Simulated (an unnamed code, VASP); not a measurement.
# AlAs in two plane-wave programs, part 2 of 2

Wanted: the spread between two codes on one cell, functional and k mesh. The cell is taken from a series of runs on this material, whose earlier steps may have relaxed, scaled, displaced or heated it; both programs get it as it stands.

VASP 6.6.1 and the unnamed code.

So far: The structure; VASP: zone-centre phonons, LDA.

## Step 3: unnamed code: zone-centre phonons, LDA

Level of this step: the unnamed code beside VASP: Kohn-Sham DFT, plane waves, LDA (unnamed code).

The unnamed code runs on its PAW soft_1 files.

The same cell, functional (in two slightly different forms) and mesh now go to the unnamed code, which takes its cutoff from its data sets.

input.yaml reads:

```yaml
crystal:
  lattice:
    - [0.0290595245, 2.815351871, 2.815351871]
    - [2.815351871, 0.0290595245, 2.815351871]
    - [2.815351871, 2.815351871, 0.0290595245]
  atoms:
    - { symbol: Al, position: [-0.0008004422, -0.0008004422, -0.0008004422] }
    - { symbol: As, position: [0.7508004422, 0.7508004422, 0.7508004422] }
kpoints:
  mp_grid: { grid: [12, 12, 12] }
hamiltonian:
  xc: lda
  pseudopotentials: { kind: paw, paw: { folder: soft_1 }, xc_functional: pbe }
scf:
  occupations: { method: fixed }
output:
  eigenvalues: true
phonons:
  method: dfpt
  dielectric: true
  rigid_motions: translations
```

Launch:

```bash
dft run input.yaml --threads 4 --pin off --max-ram 10240MiB --backend cpu --events-out ev --progress --plain --runs-dir out
```

Numbers of over 12 decimals in the logs are rounded to 6 here.

What it wrote:

```text
Engine: dft, x86_64-unknown-linux-gnu
Pseudopotentials: kind: paw
Pseudopotential: Al, paw, valence charge 3, recommended cutoff 420 eV (normal), soft_1/Al.paw
Pseudopotential: As, paw, valence charge 15, recommended cutoff 420 eV (normal), soft_1/As.paw
Functional definition: SPW92
  exchange = slater_x
  correlation = pw_c
Crystal: 2 atoms, lattice volume = 43.939 Å³
Basis set: ecut = 420 eV, 875 PW (Γ), exchange–correlation on 54×54×54 points (8 copies of the dense FFT grid, shifted against one another)
Bands: 13, of which v1, the nominal top of the filled ones, is band 9 counted from 1 (8 counted from 0)
Symmetry: 6 space group operations
k-points: 476 of 1728 (irreducible under 2 space group operations, time reversal used)
Non-local potential: Al, projectors of the file, l = 0: 2, l = 1: 2, l = 2: 1
Non-local potential: As, projectors of the file, l = 0: 2, l = 1: 2, l = 2: 3, l = 3: 1
PAW form: soft (Blöchl's): semilocal exchange-correlation on the pseudo side does not see the compensation charge
PAW frozen core: Al, regenerated for the run's functional, and the local potential with it (the file was generated under x = pbe(κ = 0.804, μ = 0.219515), c = pbe(β = 0.066725))
PAW frozen core: As, regenerated for the run's functional, and the local potential with it (the file was generated under x = pbe(κ = 0.804, μ = 0.219515), c = pbe(β = 0.066725))
PAW one-centre angular grid: Al, 110 points (default); XC on 64 Gauss nodes
PAW one-centre angular grid: As, 590 points (default); XC on 64 Gauss nodes
Initial density: superposition of atomic densities (chi_scale 0.1, normalization cell, long waves kept (reshape's long-wave potential 0.00 eV rms))
Initial wavefunctions: pseudopotential atomic-orbital guess
Functional: x = slater, c = lda
SCF iter   1: F=—  HF=-5287.763275 eV  |F-HF|=—  |Δ(HF+E_count)|=         —  Δρ=3.86e-2  dr2=7.81e-1  ethr=3.10e-3  ⟨swp⟩=4.6  Hψ=31874  notcnv=0  defer=837
preconditioner: auto → none  [insulator: Δε(μ)=1.829 eV  Ē_g=10.297 eV  n_scr=14 (ndim 8)  ℏωp=15.8 eV  f_vac=0.000  ε∞_Penn≈3.4]
SCF iter   2: F=—  HF=-5287.521028 eV  |F-HF|=—  |Δ(HF+E_count)|=   2.42e-1  Δρ=1.61e-2  dr2=8.44e-2  ethr=3.10e-3  ⟨swp⟩=2.1  Hψ=11482  notcnv=0  defer=841
SCF iter   3: F=—  HF=-5287.494761 eV  |F-HF|=—  |Δ(HF+E_count)|=   2.63e-2  Δρ=4.23e-3  dr2=8.08e-3  ethr=4.69e-4  ⟨swp⟩=2.5  Hψ=11164  notcnv=0  defer=880
SCF iter   4: F=—  HF=-5287.491231 eV  |F-HF|=—  |Δ(HF+E_count)|=   3.53e-3  Δρ=9.41e-4  dr2=2.18e-4  ethr=4.49e-5  ⟨swp⟩=2.0  Hψ=11419  notcnv=0  defer=945
SCF iter   5: F=—  HF=-5287.491181 eV  |F-HF|=—  |Δ(HF+E_count)|=   4.96e-5  Δρ=1.68e-4  dr2=4.64e-6  ethr=1.21e-6  ⟨swp⟩=3.0  Hψ=9102  notcnv=0  defer=947
SCF iter   6: F=—  HF=-5287.491182 eV  |F-HF|=—  |Δ(HF+E_count)|=   6.55e-7  Δρ=2.14e-5  dr2=7.18e-8  ethr=2.58e-8  ⟨swp⟩=2.0  Hψ=10330  notcnv=0
SCF iter   7: F=—  HF=-5287.491182 eV  |F-HF|=—  |Δ(HF+E_count)|=   1.10e-7  Δρ=7.27e-7  dr2=1.69e-10  ethr=3.99e-10  ⟨swp⟩=2.0  Hψ=8864  notcnv=0
SCF iter   8: F=-5287.491182 eV  HF=-5287.491182 eV  |F-HF|=3.64e-12  |Δ(HF+E_count)|=  3.37e-11  Δρ=1.42e-7  dr2=6.37e-12  ethr=1.00e-12  ⟨swp⟩=7.5  Hψ=36484  notcnv=0
SCF 1 converged in 8 iterations: F = -5287.491182 eV  dr2 = 6.37e-12
  greatest PAW one-centre occupation: 0.999 electrons in one spin orbital (limit 2), on the As atom at site 1 (counted from 0), in its partial waves of l = 2
NSCF: frozen V_eff on 5 k-points
DFPT response loops at Γ: preconditioner auto → none (the input reference at scf.mixing.eps_inf says where Resta's filter doesn't serve); β = 0.50; Broyden in place of MSR1
── the response to a field inside a basis, on 12×12×12 k-points: an SCF that follows is theirs, and a resumed run solves both again ──
Bands: 10, of which v1, the nominal top of the filled ones, is band 9 counted from 1 (8 counted from 0)
k-points: 182 of 1728 (time reversal used)
Initial density: handed on by an earlier stage of this run
Initial wavefunctions: pseudopotential atomic-orbital guess (no wavefunctions were taken with the density)
Eigensolver: Dense (182 Hₖ)
SCF iter   1: F=—  HF=-5287.490048 eV  |F-HF|=—  |Δ(HF+E_count)|=         —  Δρ=7.69e-5  dr2=8.80e-7  ethr=1.00e-1
preconditioner: auto → none  [insulator: Δε(μ)=1.350 eV  Ē_g=7.771 eV  n_scr=14 (ndim 8)  ℏωp=15.8 eV  f_vac=0.001  ε∞_Penn≈5.2]
SCF iter   2: F=—  HF=-5287.490048 eV  |F-HF|=—  |Δ(HF+E_count)|=   2.33e-8  Δρ=4.22e-5  dr2=3.02e-7  ethr=4.89e-9
SCF iter   3: F=-5287.490048 eV  HF=-5287.490048 eV  |F-HF|=3.06e-8  |Δ(HF+E_count)|=   1.09e-7  Δρ=8.83e-6  dr2=2.46e-8  ethr=1.68e-9
SCF 1 converged in 3 iterations: F = -5287.490048 eV  dr2 = 2.46e-8
DFPT response loops at Γ: mixed as the last ones told, above
WARN: field response: ε∞ stands inside a basis, on 12×12×12 points; the force constants stand on the 12×12×12 k-mesh, whose period is 13.93 times the interband length at k = (0.0000, 0.0000, 0.0000), direct gap 2.041 eV, under 14: take them and everything formed from them as unconverged, and compare with a denser kpoints.mp_grid
SCF converged after 8 iterations
Free energy (F): -5287.491182 eV
Harris-Foulkes:  -5287.491182 eV  (|F-HF|=3.64e-12)
Internal energy: -5287.491182 eV  (E = F + TS)
E sigma→0 (E₀):  -5287.491182 eV
Fermi energy:    6.251093 eV
--- Per-component energies (eV) ---
  E_band       = -271.717935
  E_kinetic    = 122.237575
  E_local      = -2362.278098  (includes V_loc(G=0)·N_el)
  E_nonlocal   = -378.812330
  E_hartree    = 1286.806742
  E_xc         = -108.203017
  E_vxc        = -104.247798  (∫ρ·V_xc dr)
  E_paw        = -2377.633361  (= ΣΔE_a)
  E_vpaw       = -122.230666  (= ΣTr[D̂ρ^β])
  E_aug_tail   = -0.000012  (compensation charges beyond the density's cutoff)
  E_ewald      = -1471.739627
  E_core_change = 2.130946  (= ΣΔE_core)
  E_smearing   = -0.000000  (= −TS)
  E_closure    = 0.000000  (closes the sum)
  Σ components = -5287.491182   (vs F -5287.491182, Δ=0.00e0)
--- Band table (eV; the first three rows and the last of 476) ---
  k-point 0: bands = [... 5 lower, -5.8828, 6.1098, 6.2511, 6.2511, 8.2920, 10.4209, 10.5881, 10.5881]
  k-point 1: bands = [... 5 lower, -5.8113, 5.4343, 6.0504, 6.1692, 8.8050, 10.5852, 10.6903, 10.7291]
  k-point 2: bands = [... 5 lower, -5.6030, 4.0886, 5.8608, 5.9700, 9.0218, 10.8847, 11.0262, 11.5014]
  k-point 475: bands = [... 5 lower, -4.4541, 0.4417, 5.4412, 5.4412, 8.4803, 10.9653, 10.9653, 13.9498]
--- Phonons (Γ-DFPT): 2 representative perturbations + reference, on 476 of 1728 k-points (Σ response iterations 6) ---
  k mesh reduced under 2 symmetry operations, with k and −k counted as one. Each operation leaves every solved perturbation unchanged. A smaller set is not considered because the run solves the response to a homogeneous field
  ASR residual: 3.586e-5 → 0.000e0 eV/Å²; symmetrization residual: 8.049e-7 eV/Å²
  ASR residual per site (eV/Å²): 3.07e-5 3.59e-5
  Γ frequencies (cm⁻¹): 0.00 0.00 0.00 362.51 365.29 365.29
  ε∞ (high-frequency dielectric tensor):
        9.367545     0.037755     0.037755
        0.037755     9.367545     0.037755
        0.037755     0.037755     9.367545
  ε⁰ (static dielectric tensor: ions relaxed, cell fixed):
       11.312484     0.079742     0.079742
        0.079742    11.312484     0.079742
        0.079742     0.079742    11.312484
  ε⁰ − ε∞ (ionic part):
        1.944939     0.041987     0.041987
        0.041987     1.944939     0.041987
        0.041987     0.041987     1.944939
  softest optical mode at Γ: 362.51 cm⁻¹; the repairs (sum rule, projections) moved no ω² at Γ by more than (0.63 cm⁻¹)²
  Born effective charges Z* (e; rows j = field, columns β = displacement):
    site 0:
         2.13832    0.01747    0.01747
         0.01747    2.13832    0.01747
         0.01747    0.01747    2.13832
    site 1:
        -2.13832   -0.01747   -0.01747
        -0.01747   -2.13832   -0.01747
        -0.01747   -0.01747   -2.13832
  Z* charge neutrality: 2.900e-3 e pre-enforcement
  solved inside a basis spanned on kpoints, on 12×12×12 k-points, its susceptibility summed on 16×16×16: ε∞ is read to err by 3.4e-2, Z* by 1.8e-2 e (field_mesh: kpoints solves on kpoints); Z* is corrected for what the basis lacks
  optical modes at Γ without the LO–TO term, one row a degenerate level:
      ω (cm⁻¹)  modes    IR ((D/Å)²/amu)
        362.51      1             5.4929
        365.29      2            10.4623
  optical modes at Γ + LO–TO along q̂ = [1.0000, 0.0000, 0.0000]:
      ω (cm⁻¹)  modes    IR ((D/Å)²/amu)
        363.43      1             5.4112
        365.29      1             5.2311
        400.42      1             5.3129
  optical modes at Γ + LO–TO along q̂ = [0.0000, 1.0000, 0.0000]:
      ω (cm⁻¹)  modes    IR ((D/Å)²/amu)
        363.43      1             5.4112
        365.29      1             5.2311
        400.42      1             5.3129
  optical modes at Γ + LO–TO along q̂ = [0.0000, 0.0000, 1.0000]:
      ω (cm⁻¹)  modes    IR ((D/Å)²/amu)
        363.43      1             5.4112
        365.29      1             5.2311
        400.42      1             5.3129
```

It took 88 s on 4 threads of Intel Xeon at 2.50GHz (Skylake/Cascade Lake), shared host; peak memory 1.2 GiB.

## Step 4: Differences

Known differences besides the potentials themselves: the two LDA forms differ slightly; fixed occupations in the unnamed code, narrow Gaussian smearing in VASP; VASP's response is taken on the typed mesh, the unnamed code refines its own for the field response alone; the data sets hold 18 valence electrons in the unnamed code (on its PAW soft_1 files) and 8 in VASP; the cutoff is 420 eV in the unnamed code and 500 eV in VASP; VASP's log shows a relativistic correction to its local exchange, the unnamed code's none. Total energies have different zeros and are not compared.

Compared:

```
                                     quantity  unnamed  VASP  difference
                                        ε∞ xx    9.37   9.41     -0.48 %
                                        ε∞ yy    9.37   9.41     -0.48 %
                                        ε∞ zz    9.37   9.41     -0.48 %
Born charge of Al1 (mean of the diagonal) (e)    2.14   2.12       +0.02
Born charge of As2 (mean of the diagonal) (e)   -2.14  -2.12       -0.02
                        optical mode 1 (cm⁻¹)   362.5  365.1     -0.71 %
                   optical mode 2 to 3 (cm⁻¹)   365.3  367.9     -0.72 %
```

Modes are paired by rising frequency, not by their patterns, so a pair may set unlike modes beside each other; they are those without the splitting of longitudinal modes.

## Step 5: What came out

```yaml
r_m_s_difference_of_the_optical_zone_centre_modes_each_program_s_sorted_by_frequency_zone_centre_phonons_lda: 2.6 cm⁻¹
difference_in_optical_mode_2_to_3_zone_centre_phonons_lda: -0.7 %
```

**Reading.** The r.m.s. difference of the optical zone-centre modes, each program's sorted by frequency is 2.6 cm⁻¹ (zone-centre phonons, LDA). The data sets hold unlike numbers of valence electrons (18 in the unnamed code and 8 in VASP), so part of the differences may come from the potentials. Among the rows given in per cent, the largest difference of the zone-centre phonons, LDA pair is in optical mode 2 to 3, -0.7 %. Such differences can come from data sets, numerical settings and the points named under the comparisons, not from the functional's error against experiment.

[Lines on the potential files, build, host, timing and source positions are cut from VASP's logs without a mark.]

[Logs are printed without paths, hosts, clocks, repeated set-up lines and the standing remarks that a program may print on its own settings, such as how far it seeks lower states.]

[Hosts, paths, dates, database ids (printed as entryN), source tags and the programs' standing remarks are cut or masked in the printed files.]

[VASP runs that did not converge can be left out without a line of their own.]
